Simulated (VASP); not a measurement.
# Si16CO in VASP: a series of runs, part 2 of 2

VASP 6.6.1. Earlier steps stand in the parts before.

### 3 Single point, PBE

File INCAR:

```
SYSTEM = Si16CO
PREC = Accurate
ENCUT = 520
EDIFF = 1E-6
ISMEAR = 0
SIGMA = 0.05
LREAL = .FALSE.
LASPH = .TRUE.
NELM = 120
ALGO = Normal
ISIF = 2
LWAVE = .FALSE.
LCHARG = .FALSE.
LDIPOL = .TRUE.
IDIPOL = 3
DIPOL = 0.5 0.5 0.295
GGA = PE
NBANDS = 52
GGA_COMPAT = .FALSE.
NELMDL = -8
```

File KPOINTS:

```
regular mesh
0
G
  4 4 1
  0 0 0
```

File POSCAR:

```
Si16CO
1.0
    7.7021643583      0.0000000000      0.0000000000
    0.0000000000      6.3646812258      0.0000000000
    0.0000000000      0.0000000000     22.2525434812
Si C O
16 1 1
Direct
    0.0000000000      0.9370679252      0.1797547325
    0.5000000000      0.9370679252      0.1797547325
    0.0000000000      0.5629320748      0.1797547325
    0.5000000000      0.5629320748      0.1797547325
    0.2500000000      0.4370679252      0.2297135908
    0.7500000000      0.4370679252      0.2297135908
    0.2500000000      0.0629320748      0.2297135908
    0.7500000000      0.0629320748      0.2297135908
    0.2500000000      0.9333044677      0.3302593496
    0.7500000000      0.9333044677      0.3302593496
    0.2500000000      0.5666955323      0.3302593496
    0.7500000000      0.5666955323      0.3302593496
    0.0000000000      0.4259907530      0.3708584364
    0.5000000000      0.4259907530      0.3708584364
    0.0000000000      0.0740092470      0.3708584364
    0.5000000000      0.0740092470      0.3708584364
    0.1666666667      0.3086635843      0.4243354693
    0.2796219296      0.3875826561      0.4503999055
```

Potentials or basis: VASP PAW PBE potentials, release 64 (Si, C, O).

Started as:

```bash
$ cat potpaw_PBE.64/Si/POTCAR potpaw_PBE.64/C/POTCAR potpaw_PBE.64/O/POTCAR > POTCAR
$ mpirun -np 1 vasp_std > vasp.out
```

Wall time 29 min (1 thread of Oxide Virtual Turin-like, shared host); peak memory 1.1 GiB.

The run converged. Its results:

| Property | Result |
| --- | --- |
| Free energy | -92.0535 eV |
| Largest force | 4.437 eV/Å |
| Band gap on the k mesh | zero (bands 37 and 38 overlap by 0.09 eV) |

Forces on the atoms (eV/Å):
```
Si   0.046 -0.871  0.608
Si   0.065 -0.328  0.481
Si  -0.045  0.884  0.628
Si   0.064  0.405  0.566
Si   0.088  0.131 -0.403
Si   0.020 -0.061 -0.543
Si   0.098 -0.020 -0.603
Si  -0.063 -0.006 -0.583
Si  -0.038 -0.072 -0.252
Si  -0.301 -0.277 -0.109
Si   0.307  0.364 -1.300
Si  -0.365  0.442 -0.187
Si  -0.333  0.157 -0.459
Si   0.298  0.110 -0.396
Si   0.518 -0.398  0.149
Si   0.239 -0.253 -0.040
C   -3.722 -0.637 -0.678
O    3.125  0.431  3.121
```

Levels at points of the mesh, in eV from the Fermi level:
| k point | band 34 | band 35 | band 36 | band 37 | band 38 | band 39 | band 40 | band 41 |
| --- | --- | --- | --- | --- | --- | --- | --- | --- |
| (0.00, 0.00, 0.00) | -0.61 | -0.47 | -0.12 | -0.06 | 0.08 | 0.43 | 0.90 | 1.05 |
| (0.50, 0.00, 0.00) | -0.98 | -0.36 | -0.05 | 0.07 | 0.26 | 0.80 | 1.02 | 1.22 |
| (0.00, 0.50, 0.00) | -0.95 | -0.89 | -0.62 | -0.31 | 0.15 | 0.43 | 0.68 | 1.01 |
| (0.50, 0.50, 0.00) | -0.56 | -0.51 | -0.38 | -0.16 | -0.01 | 0.30 | 0.60 | 0.88 |

### 4 Single point, PBE

File INCAR:

```
  PREC = Accurate
  ENCUT = 520
  EDIFF = 1E-6
  ISMEAR = 0
  SIGMA = 0.05
  LREAL = F
  LASPH = T
  NELM = 120
  ALGO = Normal
  ISIF = 2
  LWAVE = F
  LCHARG = F
  LDIPOL = T
  IDIPOL = 3
  DIPOL = 0.5 0.5 0.295
  GGA = PE
  NBANDS = 52
  GGA_COMPAT = F
  NELMDL = -8
```

File KPOINTS:

```
regular mesh
0
Gamma
  4 4 1
```

POSCAR: that of step 3 with these lines changed.

```diff
@@ -25,2 +25,2 @@
     0.1666666667      0.3086635843      0.4243354693
-    0.2796219296      0.3875826561      0.4503999055
+    0.1666666667      0.4665017278      0.4503999055
```

Started as:

```bash
$ cat potpaw_PBE.64/Si/POTCAR potpaw_PBE.64/C/POTCAR potpaw_PBE.64/O/POTCAR > POTCAR
$ mpirun -np 1 vasp_std > vasp.out
```

It took 31 min on 1 thread of Oxide Virtual Turin-like, shared host; peak memory 1.2 GiB.

The run converged. Its results:

- Free energy: -91.1704 eV
- Largest force: 5.543 eV/Å
- Band gap on the k mesh: zero (bands 37 and 38 overlap by 0.18 eV)

Forces on the atoms (eV/Å):
```
Si  -0.024 -0.784  0.599
Si   0.035 -0.744  0.665
Si   0.007  0.827  0.643
Si   0.042  0.709  0.495
Si   0.036  0.112 -0.502
Si   0.066 -0.053 -0.617
Si   0.056 -0.044 -0.624
Si  -0.037 -0.061 -0.606
Si   0.114  0.137 -0.116
Si  -0.224 -0.033 -0.263
Si   0.033  0.299 -1.046
Si  -0.435  0.296 -0.091
Si  -1.630  0.939 -2.943
Si   0.175 -0.152 -0.069
Si  -0.066 -0.385  0.639
Si  -0.134  0.135  0.003
C    2.273 -4.726 -0.435
O   -0.287  3.526  4.267
```

Levels at points of the mesh, in eV from the Fermi level:
| k point | band 34 | band 35 | band 36 | band 37 | band 38 | band 39 | band 40 | band 41 |
| --- | --- | --- | --- | --- | --- | --- | --- | --- |
| (0.00, 0.00, 0.00) | -0.76 | -0.56 | -0.20 | -0.09 | -0.05 | 0.40 | 0.72 | 1.04 |
| (0.50, 0.00, 0.00) | -1.16 | -0.58 | -0.15 | -0.09 | 0.52 | 0.69 | 0.97 | 1.26 |
| (0.00, 0.50, 0.00) | -1.07 | -0.94 | -0.73 | -0.46 | 0.06 | 0.42 | 0.68 | 0.76 |
| (0.50, 0.50, 0.00) | -0.72 | -0.53 | -0.44 | -0.38 | 0.13 | 0.39 | 0.45 | 0.50 |

### 5 Single point, PBE

File INCAR:

```
ALGO = Normal
DIPOL = 0.5 0.5 0.296
EDIFF = 1E-6
ENCUT = 520
GGA = PE
GGA_COMPAT = F
IDIPOL = 3
ISIF = 2
ISMEAR = 0
LASPH = T
LCHARG = F
LDIPOL = T
LREAL = F
LWAVE = F
NBANDS = 52
NELM = 120
NELMDL = -8
PREC = Accurate
SIGMA = 0.05
```

File KPOINTS:

```
k-points
0
Gamma
  4 4 1
```

POSCAR: that of step 4 with these lines changed.

```diff
@@ -25,2 +25,2 @@
     0.1666666667      0.3086635843      0.4243354693
-    0.1666666667      0.4665017278      0.4503999055
+    0.2588942526      0.3731007366      0.4611961485
```

Started as:

```bash
$ cat potpaw_PBE.64/Si/POTCAR potpaw_PBE.64/C/POTCAR potpaw_PBE.64/O/POTCAR > POTCAR
$ mpirun -np 1 vasp_std > vasp.out
```

It took 33 min on 1 thread of Oxide Virtual Turin-like, shared host; peak memory 1.2 GiB.

It converged, with:

- Free energy: -92.3438 eV
- Largest force: 3.494 eV/Å
- Band gap on the k mesh: zero (bands 37 and 38 overlap by 0.13 eV)

Forces on the atoms (eV/Å):
```
Si   0.027 -0.894  0.624
Si   0.046 -0.364  0.500
Si  -0.021  0.899  0.629
Si   0.076  0.422  0.570
Si   0.123  0.093 -0.427
Si   0.005 -0.070 -0.540
Si   0.102 -0.025 -0.597
Si  -0.074  0.007 -0.582
Si  -0.055 -0.022 -0.205
Si  -0.260 -0.284 -0.080
Si   0.252  0.196 -0.966
Si  -0.448  0.468 -0.198
Si  -0.262  0.008 -0.595
Si   0.308  0.067 -0.308
Si   0.313 -0.362  0.009
Si   0.164 -0.132 -0.049
C   -2.330 -0.098 -0.625
O    2.034  0.090  2.839
```

Levels at points of the mesh, in eV from the Fermi level:
```tsv
k point	band 35	band 36	band 37	band 38	band 39	band 40
(0.00, 0.00, 0.00)	-0.45	-0.15	-0.10	0.04	0.39	0.94
(0.50, 0.00, 0.00)	-0.37	-0.08	0.11	0.16	0.77	1.02
(0.00, 0.50, 0.00)	-0.92	-0.63	-0.36	0.15	0.31	0.70
(0.50, 0.50, 0.00)	-0.52	-0.40	-0.21	0.00	0.25	0.58
```

### 6 Single point, PBE

File INCAR:

```
SYSTEM = Si16CO
ALGO = Normal
DIPOL = 0.5 0.5 0.296
EDIFF = 1E-6
ENCUT = 520
GGA = PE
GGA_COMPAT = .False.
IDIPOL = 3
ISIF = 2
ISMEAR = 0
LASPH = .True.
LCHARG = .False.
LDIPOL = .True.
LREAL = .False.
LWAVE = .False.
NBANDS = 52
NELM = 120
NELMDL = -8
PREC = Accurate
SIGMA = 0.05
```

File KPOINTS:

```
k-points
0
Gamma
  4 4 1
  0 0 0
```

POSCAR: that of step 5 with these lines changed.

```diff
@@ -25,2 +25,2 @@
     0.1666666667      0.3086635843      0.4243354693
-    0.2588942526      0.3731007366      0.4611961485
+    0.1666666667      0.4375378888      0.4611961485
```

Potentials or basis: VASP PAW PBE potentials, release 64 (Si, C, O).

Started as:

```bash
$ cat potpaw_PBE.64/Si/POTCAR potpaw_PBE.64/C/POTCAR potpaw_PBE.64/O/POTCAR > POTCAR
$ mpirun -np 1 vasp_std > vasp.out
```

Run time: 26 min. Hardware: 1 thread of Oxide Virtual Turin-like, shared host; peak memory 1.1 GiB.

The run converged. Its results:

```yaml
Free_energy: -91.6943 eV
Largest_force: 4.608 eV/Å
Band_gap_on_the_k_mesh: zero (bands 37 and 38 overlap by 0.12 eV)
```

Forces on the atoms (eV/Å):
```
Si  -0.018 -0.785  0.610
Si   0.026 -0.642  0.644
Si  -0.001  0.809  0.603
Si   0.022  0.631  0.514
Si   0.001  0.042 -0.498
Si   0.043 -0.059 -0.556
Si   0.072 -0.048 -0.595
Si  -0.035 -0.005 -0.599
Si   0.090  0.156 -0.138
Si  -0.211 -0.148 -0.154
Si   0.106  0.226 -0.694
Si  -0.348  0.332 -0.078
Si  -1.663  0.587 -2.814
Si   0.102 -0.171 -0.083
Si  -0.172 -0.319  0.239
Si  -0.093  0.116 -0.037
C    1.875 -2.705 -0.519
O    0.203  1.983  4.155
```

Levels at points of the mesh, in eV from the Fermi level:
```
           k point  band 34  band 35  band 36  band 37  band 38  band 39  band 40  band 41
(0.00, 0.00, 0.00)    -0.72    -0.52    -0.25    -0.15    -0.05     0.42     0.89     1.10
(0.50, 0.00, 0.00)    -1.13    -0.53    -0.13    -0.06     0.37     0.70     1.01     1.30
(0.00, 0.50, 0.00)    -1.03    -0.94    -0.69    -0.53     0.12     0.32     0.76     0.81
(0.50, 0.50, 0.00)    -0.68    -0.51    -0.44    -0.36     0.15     0.30     0.49     0.50
```

### 7 Single point, PBE

File INCAR:

```
SYSTEM = Si16CO
  PREC = Accurate
  ENCUT = 520
  EDIFF = 1E-6
  ISMEAR = 0
  SIGMA = 0.05
  LREAL = .False.
  LASPH = .True.
  NELM = 120
  ALGO = Normal
  ISIF = 2
  LWAVE = .False.
  LCHARG = .False.
  LDIPOL = .True.
  IDIPOL = 3
  DIPOL = 0.5 0.5 0.296
  GGA = PE
  NBANDS = 52
  GGA_COMPAT = .False.
  NELMDL = -8
```

File KPOINTS:

```
regular mesh
0
Gamma
  4 4 1
  0 0 0
```

POSCAR: that of step 6 with these lines changed.

```diff
@@ -25,2 +25,2 @@
     0.1666666667      0.3086635843      0.4243354693
-    0.1666666667      0.4375378888      0.4611961485
+    0.0744390807      0.3731007366      0.4611961485
```

Started as:

```bash
$ cat potpaw_PBE.64/Si/POTCAR potpaw_PBE.64/C/POTCAR potpaw_PBE.64/O/POTCAR > POTCAR
$ mpirun -np 1 vasp_std > vasp.out
```

Run time: 32 min. Hardware: 1 thread of Oxide Virtual Turin-like, shared host; peak memory 1.1 GiB.

It converged, with:

| Property | Result |
| --- | --- |
| Free energy | -91.3794 eV |
| Largest force | 6.308 eV/Å |
| Band gap on the k mesh | zero (bands 37 and 38 overlap by 0.10 eV) |

Forces in eV/Å, atoms in the order of the input:
```
Si  -0.017 -0.742  0.585
Si   0.010 -0.613  0.702
Si  -0.001  0.782  0.604
Si   0.043  0.561  0.440
Si  -0.045  0.022 -0.472
Si   0.091 -0.051 -0.527
Si   0.057 -0.016 -0.650
Si  -0.018 -0.016 -0.632
Si   0.012  0.080 -0.247
Si  -0.059 -0.011 -0.169
Si   0.192  0.406 -0.554
Si  -0.404  0.334 -0.076
Si  -1.233  0.940 -2.584
Si  -0.153 -0.129  0.263
Si  -0.030 -1.180 -0.283
Si  -0.051  0.029 -0.038
C    4.052 -3.055 -1.532
O   -2.448  2.660  5.170
```

Levels at points of the mesh, in eV from the Fermi level:
| k point | band 33 | band 34 | band 35 | band 36 | band 37 | band 38 | band 39 | band 40 | band 41 | band 42 |
| --- | --- | --- | --- | --- | --- | --- | --- | --- | --- | --- |
| (0.00, 0.00, 0.00) | -1.31 | -0.81 | -0.59 | -0.28 | -0.15 | -0.03 | 0.45 | 0.78 | 1.01 | 1.42 |
| (0.50, 0.00, 0.00) | -1.61 | -1.18 | -0.67 | -0.23 | -0.11 | 0.45 | 0.69 | 0.80 | 1.27 | 1.31 |
| (0.00, 0.50, 0.00) | -1.15 | -1.12 | -1.01 | -0.77 | -0.49 | 0.13 | 0.39 | 0.62 | 0.88 | 1.02 |
| (0.50, 0.50, 0.00) | -1.86 | -0.86 | -0.60 | -0.50 | -0.23 | 0.03 | 0.27 | 0.39 | 0.74 | 1.13 |

### 8 The runs side by side

```csv
cell,gap on the mesh (eV),largest force (eV/Å)
"as given, atomic positions A",none,2.85
"as given, atomic positions B",none,4.44
"as given, atomic positions C",none,5.54
"as given, atomic positions D",none,3.49
"as given, atomic positions E",none,4.61
"as given, atomic positions F",none,6.31
```

Alike in all rows: task single point; level PBE; potentials or basis VASP PAW PBE potentials, release 64 (Si, C, O); no spin polarisation; k mesh 4 × 4 × 1; cutoff (eV) 520; smearing gaussian 0.05 eV.

Absolute energies hang on the potentials; compare differences alone.
